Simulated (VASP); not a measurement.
# LuBi2ClO4 (P4/mmm) in VASP: single point with r2SCAN

Aim: the single point of LuBi2ClO4 with r2SCAN.

Everything below comes from runs of VASP 6.6.1. Logs are shortened: lines on timing, memory, paths and dates and some standing lists are left out, and cuts for length are marked.

### 1 Starting point

It takes space group P4/mmm (No. 123, tetragonal). The conventional cell has a = 3.823 Å, b = 3.823 Å, c = 8.856 Å, α = 90.00°, β = 90.00°, γ = 90.00°. Around Lu (site symmetry 4/mmm) lie 8 O at 2.34 Å. Bi (site symmetry 4mm) has 4 O at 2.23 Å as nearest neighbours. Around Cl (site symmetry 4/mmm) lie 8 Bi at 3.33 Å and 8 O at 3.63 Å and 4 Cl at 3.82 Å. O (site symmetry 2mm) is surrounded by 2 Bi at 2.23 Å and 2 Lu at 2.34 Å.

### 2 Single point, r2SCAN

POSCAR reads:

```
LuBi2ClO4
1.0
    3.8232000000      0.0000000000      0.0000000000
    0.0000000000      3.8232000000      0.0000000000
    0.0000000000      0.0000000000      8.8560000000
Lu Bi Cl O
1 2 1 4
Direct
    0.0000000000      0.0000000000      0.0000000000
    0.5000000000      0.5000000000      0.7193000000
    0.5000000000      0.5000000000      0.2807000000
    0.0000000000      0.0000000000      0.5000000000
    0.5000000000      0.0000000000      0.8480000000
    0.0000000000      0.5000000000      0.8480000000
    0.5000000000      0.0000000000      0.1520000000
    0.0000000000      0.5000000000      0.1520000000
```

INCAR.step1 reads:

```
SYSTEM = LuBi2ClO4
PREC = Accurate
ENCUT = 520
ISMEAR = 0
SIGMA = 0.01
LREAL = .FALSE.
LASPH = .TRUE.
NELM = 100
NBANDS = 53
GGA = PE
ALGO = Normal
EDIFF = 1E-4
LWAVE = .TRUE.
LCHARG = .FALSE.
```

INCAR.step2 reads:

```
SYSTEM = LuBi2ClO4
PREC = Accurate
ENCUT = 520
EDIFF = 1E-6
ISMEAR = 0
SIGMA = 0.01
LREAL = .FALSE.
LASPH = .TRUE.
NELM = 100
ALGO = Normal
ISIF = 2
LWAVE = .FALSE.
LCHARG = .TRUE.
METAGGA = R2SCAN
LMIXTAU = .TRUE.
LELF = .TRUE.
LVHAR = .TRUE.
NBANDS = 53
ISTART = 1
```

KPOINTS reads:

```
regular mesh
0
G
  5 5 3
  0 0 0
```

Potentials or basis: VASP PAW PBE potentials, release 64 (Lu, Bi_d, Cl, O).

Command:

```sh
> cat potpaw_PBE.64/Lu/POTCAR potpaw_PBE.64/Bi_d/POTCAR potpaw_PBE.64/Cl/POTCAR potpaw_PBE.64/O/POTCAR > POTCAR
> cp INCAR.step1 INCAR
> mpirun -np 1 vasp_std > vasp.out
> cp INCAR.step2 INCAR
> mpirun -np 1 vasp_std > vasp.out
```

OUTCAR:

```text
SYSTEM = LuBi2ClO4
   PREC = Accurate
   ENCUT = 520
   EDIFF = 1E-6
   ISMEAR = 0
   LREAL = .FALSE.
   LASPH = .TRUE.
   NELM = 100
   ISIF = 2
   METAGGA = R2SCAN
   ISTART = 1

 ion  position               nearest neighbor table
   1  0.000  0.000  0.000-   5 2.34   6 2.34   7 2.34   8 2.34   6 2.34   8 2.34   5 2.34   7 2.34
                             2 3.67   3 3.67   2 3.67   3 3.67   2 3.67   3 3.67   2 3.67   3 3.67
   2  0.500  0.500  0.719-   5 2.23   6 2.23   5 2.23   6 2.23   1 3.67   1 3.67   1 3.67   1 3.67
                             3 3.88
   3  0.500  0.500  0.281-   7 2.23   8 2.23   7 2.23   8 2.23   1 3.67   1 3.67   1 3.67   1 3.67
                             2 3.88
   4  0.000  0.000  0.500-
   5  0.500  0.000  0.848-   2 2.23   2 2.23   1 2.34   1 2.34
   6  0.000  0.500  0.848-   2 2.23   2 2.23   1 2.34   1 2.34
   7  0.500  0.000  0.152-   3 2.23   3 2.23   1 2.34   1 2.34
   8  0.000  0.500  0.152-   3 2.23   3 2.23   1 2.34   1 2.34

  LATTYP: Found a simple tetragonal cell.
 ALAT       =     3.8232000000
 C/A-ratio  =     2.3163841808

  Lattice vectors:

 A1 = (   3.8232000000,   0.0000000000,   0.0000000000)
 A2 = (   0.0000000000,   3.8232000000,   0.0000000000)
 A3 = (   0.0000000000,   0.0000000000,   8.8560000000)

Analysis of symmetry for initial positions (statically):
=====================================================================
 Subroutine PRICEL returns:
 Original cell was already a primitive cell.

 Routine SETGRP: Setting up the symmetry group for a
 simple tetragonal supercell.

 Subroutine GETGRP returns: Found 16 space group operations
 (whereof 16 operations were pure point group operations)
 out of a pool of 16 trial point group operations.

The static configuration has the point symmetry D_4h.

Analysis of symmetry for dynamics (positions and initial velocities):
=====================================================================
 Subroutine PRICEL returns:
 Original cell was already a primitive cell.

 Routine SETGRP: Setting up the symmetry group for a
 simple tetragonal supercell.

 Subroutine GETGRP returns: Found 16 space group operations
 (whereof 16 operations were pure point group operations)
 out of a pool of 16 trial point group operations.

The dynamic configuration has the point symmetry D_4h.

 Subroutine INISYM returns: Found 16 space group operations
 (whereof 16 operations are pure point group operations),
 and found     1 'primitive' translations

----------------------------------------------------------------------------------------

                                     Primitive cell

  volume of cell :     129.4469

  direct lattice vectors                    reciprocal lattice vectors
     3.823200000  0.000000000  0.000000000     0.261560996  0.000000000  0.000000000
     0.000000000  3.823200000  0.000000000     0.000000000  0.261560996  0.000000000
     0.000000000  0.000000000  8.856000000     0.000000000  0.000000000  0.112917796

  length of vectors
     3.823200000  3.823200000  8.856000000     0.261560996  0.261560996  0.112917796

  position of ions in fractional coordinates (direct lattice)
     0.000000000  0.000000000  0.000000000
     0.500000000  0.500000000  0.719300000
     0.500000000  0.500000000  0.280700000
     0.000000000  0.000000000  0.500000000
     0.500000000  0.000000000  0.848000000
     0.000000000  0.500000000  0.848000000
     0.500000000  0.000000000  0.152000000
     0.000000000  0.500000000  0.152000000

  ion indices of the primitive-cell ions
   primitive index   ion index
                 1           1
                 2           2
                 3           3
                 4           4
                 5           5
                 6           6
                 7           7
                 8           8

----------------------------------------------------------------------------------------

 KPOINTS: regular mesh

Automatic generation of k-mesh.
 Grid dimensions read from file:
 generate k-points for:    5    5    3

 Generating k-lattice:

  Cartesian coordinates                     Fractional coordinates (reciprocal lattice)
     0.052312199  0.000000000  0.000000000     0.200000000  0.000000000  0.000000000
     0.000000000  0.052312199  0.000000000     0.000000000  0.200000000  0.000000000
     0.000000000  0.000000000  0.037639265     0.000000000  0.000000000  0.333333333

  Length of vectors
     0.052312199  0.052312199  0.037639265

  Shift w.r.t. Gamma in fractional coordinates (k-lattice)
     0.000000000  0.000000000  0.000000000

 Subroutine IBZKPT returns following result:
 ===========================================

 Found     12 irreducible k-points:

 Following reciprocal coordinates:
            Coordinates               Weight
  0.000000  0.000000  0.000000      1.000000
  0.200000  0.000000  0.000000      4.000000
  0.400000  0.000000  0.000000      4.000000
  0.200000  0.200000  0.000000      4.000000
  0.400000  0.200000  0.000000      8.000000
  0.400000  0.400000  0.000000      4.000000
  0.000000  0.000000  0.333333      2.000000
  0.200000  0.000000  0.333333      8.000000
  0.400000  0.000000  0.333333      8.000000
  0.200000  0.200000  0.333333      8.000000
  0.400000  0.200000  0.333333     16.000000
  0.400000  0.400000  0.333333      8.000000
   k-points           NKPTS =     12   k-points in BZ     NKDIM =     12   number of bands    NBANDS=     53
   number of dos      NEDOS =    301   number of ions     NIONS =      8
   total plane-waves  NPLWV =  54880
   dimension x,y,z NGX =    28 NGY =   28 NGZ =   70
   dimension x,y,z NGXF=    56 NGYF=   56 NGZF=  140
   ions per type =               1   2   1   4
   NGX,Y,Z   is equivalent  to a cutoff of  12.18, 12.18, 13.14 a.u.
   NGXF,Y,Z  is equivalent  to a cutoff of  24.35, 24.35, 26.28 a.u.
 SYSTEM =  LuBi2ClO4
   PREC   = accura    normal or accurate (medium, high low for compatibility)
   ISTART =      1    job   : 0-new  1-cont  2-samecut
   ICHARG =      0    charge: 1-file 2-atom 10-const
   ISPIN  =      1    spin polarized calculation?
   LNONCOLLINEAR =      F non collinear calculations
   LSORBIT =      F    spin-orbit coupling
   LASPH  =      T    aspherical Exc in radial PAW
   ENCUT  =  520.0 eV  38.22 Ry    6.18 a.u.   7.11  7.11 16.47*2*pi/ulx,y,z
   NELM   =    100;   NELMIN=  2; NELMDL=  0     # of ELM steps
   EDIFF  = 0.1E-05   stopping-criterion for ELM
   LREAL  =      F    real-space projection
   EDIFFG = 0.1E-04   stopping-criterion for IOM
   NSW    =      0    number of steps for IOM
   IBRION =     -1    ionic relax: 0-MD 1-quasi-New 2-CG
   NFREE  =      0    steps in history (QN), initial steepest desc. (CG)
   ISIF   =      2    stress and relaxation
   ISYM   =      2    0-nonsym 1-usesym 2-fastsym
   POTIM  = 0.5000    time-step for ionic-motion
   TEBEG  =    0.0;   TEEND  =   0.0 temperature during run
   PSTRESS=    0.0 pullay stress
   NELECT =      86.0000    total number of electrons
   NUPDOWN=      -1.0000    fix difference up-down
   EMIN   =  10.00;   EMAX   =-10.00  energy-range for DOS
   EFERMI =   0.00;   METHOD = LEGACY
   ISMEAR =     0;   SIGMA  =   0.01  broadening in eV -4-tet -1-fermi 0-gaus
   EFERMI_NEDOS =   21; number of points for ismear=-14 and -15
   IALGO  =     38    algorithm
   IMIX   =      4    mixing-type and parameters
     AMIX     =   0.40;   BMIX     =  1.00
     AMIX_MAG =   1.60;   BMIX_MAG =  1.00
  volume/ion in A,a.u.               =      16.18       109.19
  Fermi-wavevector in a.u.,A,eV,Ry     =   1.428490  2.699454 27.763813  2.040583
  Thomas-Fermi vector in A             =   2.548546
   LORBIT       =      0    0 simple, 1 ext, 2 COOP (PROOUT), +10 PAW based schemes
   METAGGA = R2SCAN    functional components
   LHFCALC =     F    Hartree Fock is set to
   AEXX    =    0.0000 exact exchange contribution
   IVDW    =     0    specifies the selected vdW correction
   LEPSILON=     F    determine dielectric tensor
   LRPA    =     F    only Hartree local field effects (RPA)
 non-spin polarized calculation
 Gauss-broadening in eV      SIGMA  =   0.01
  energy-cutoff  :      520.00
  volume of cell :      129.45
 maximum number of plane-waves:      3512
   NGX = 15   NGY = 15   NGZ = 33

 number of electron      85.9999988 magnetization

 Free energy of the ion-electron system (eV)
  ---------------------------------------------------
  ext. energy  EPLUGINS =         0.00000000
  ---------------------------------------------------
  free energy    TOTEN  =      -202.69941774 eV

  energy without entropy =     -202.69941774  energy(sigma->0) =     -202.69941774

 E-fermi :   4.2379     XC(G=0): -11.3955

 val. band max:        4.1860181979   @ k =   0.4000   0.4000   0.3333
 cond. band min:       6.1193478390   @ k =   0.0000   0.0000   0.0000
 fundamental gap:      1.9333296411
 Fermi energy:         4.2379098057

 k-point     1 :       0.0000    0.0000    0.0000
  band No.  band energies     occupation
      1     -50.7566      2.00000
      2     -21.0028      2.00000
      3     -20.8069      2.00000
      4     -20.8069      2.00000
      5     -18.5093      2.00000
      6     -18.5022      2.00000
[... 45 lines left out ...]
     52      11.9408      0.00000
     53      12.7395      0.00000

 k-point     2 :       0.2000    0.0000    0.0000
  band No.  band energies     occupation
      1     -50.7554      2.00000
      2     -20.9723      2.00000
      3     -20.9098      2.00000
      4     -20.8032      2.00000
      5     -18.4766      2.00000
      6     -18.4746      2.00000
[... 45 lines left out ...]
     52      12.8025      0.00000
     53      13.6880      0.00000
[... 502 lines left out ...]
     52      13.3004      0.00000
     53      14.1323      0.00000

 k-point    12 :       0.4000    0.4000    0.3333
  band No.  band energies     occupation
      1     -50.7506      2.00000
      2     -21.0562      2.00000
      3     -21.0548      2.00000
      4     -20.8386      2.00000
      5     -18.4178      2.00000
      6     -18.4018      2.00000
[... 45 lines left out ...]
     52      13.4112      0.00000
     53      13.8707      0.00000

------------------------ aborting loop because EDIFF is reached ----------------------------------------

  FORCE on cell =-STRESS in cart. coord.  units (eV):
  Direction    XX          YY          ZZ          XY          YZ          ZX
  --------------------------------------------------------------------------------------
  -------------------------------------------------------------------------------------
  Total        0.8276080      0.8276080      0.3963232      0.0000000      0.0000000      0.0000000
  in kB       10.2433878     10.2433878      4.9053328      0.0000000      0.0000000      0.0000000
  external PRESSURE =       8.4640361 kB  Pullay stress =       0.0000000 kB

 VOLUME and BASIS-vectors are now :
 -----------------------------------------------------------------------------
  energy-cutoff  :      520.00
  volume of cell :      129.45
      direct lattice vectors                 reciprocal lattice vectors
     3.823200000  0.000000000  0.000000000     0.261560996  0.000000000  0.000000000
     0.000000000  3.823200000  0.000000000     0.000000000  0.261560996  0.000000000
     0.000000000  0.000000000  8.856000000     0.000000000  0.000000000  0.112917796

 POSITION                                       TOTAL-FORCE (eV/Angst)
 -----------------------------------------------------------------------------------
      0.00000      0.00000      0.00000        -0.000000      0.000000      0.000000
      1.91160      1.91160      6.37012         0.000000      0.000000      0.290352
      1.91160      1.91160      2.48588        -0.000000     -0.000000     -0.290352
      0.00000      0.00000      4.42800        -0.000000      0.000000      0.000000
      1.91160      0.00000      7.50989        -0.000000      0.000000     -0.109506
      0.00000      1.91160      7.50989        -0.000000      0.000000     -0.109506
      1.91160      0.00000      1.34611        -0.000000      0.000000      0.109506
      0.00000      1.91160      1.34611        -0.000000      0.000000      0.109506
 -----------------------------------------------------------------------------------
    total drift:                                0.000000      0.000000      0.000000

  FREE ENERGIE OF THE ION-ELECTRON SYSTEM (eV)
  ---------------------------------------------------
  free  energy   TOTEN  =      -202.6994177443 eV

  energy  without entropy=     -202.6994177443  energy(sigma->0) =     -202.69941774
```

It took 5.9 min on 1 thread of AMD EPYC 7R13 (Zen 3), shared host; peak memory 0.26 GiB.

What came out:

* Free energy: -202.6994 eV
* Pressure: 0.8 GPa
* Largest force: 0.290 eV/Å
* Band gap on the k mesh: 1.93 eV, indirect (least direct gap 1.99 eV)

Forces on the atoms (eV/Å):
```
Lu   0.000  0.000  0.000
Bi   0.000  0.000  0.290
Bi   0.000  0.000 -0.290
Cl   0.000  0.000  0.000
O    0.000  0.000 -0.110
O    0.000  0.000 -0.110
O    0.000  0.000  0.110
O    0.000  0.000  0.110
```

Levels at points of the mesh, in eV from the valence-band top:
| k point | band 41 | band 42 | band 43 | band 44 | band 45 | band 46 |
| --- | --- | --- | --- | --- | --- | --- |
| (0.00, 0.00, 0.00) | -0.54 | -0.54 | -0.06 | 1.93 | 4.65 | 6.18 |

Caveat: the PAW data sets were made with another functional, which shifts forces and pressure a little; spin-orbit coupling is left out, which as a rule narrows the gap of such compounds by several tenths of an eV; an odd mesh through Γ misses points on the zone boundary, where band edges often lie.
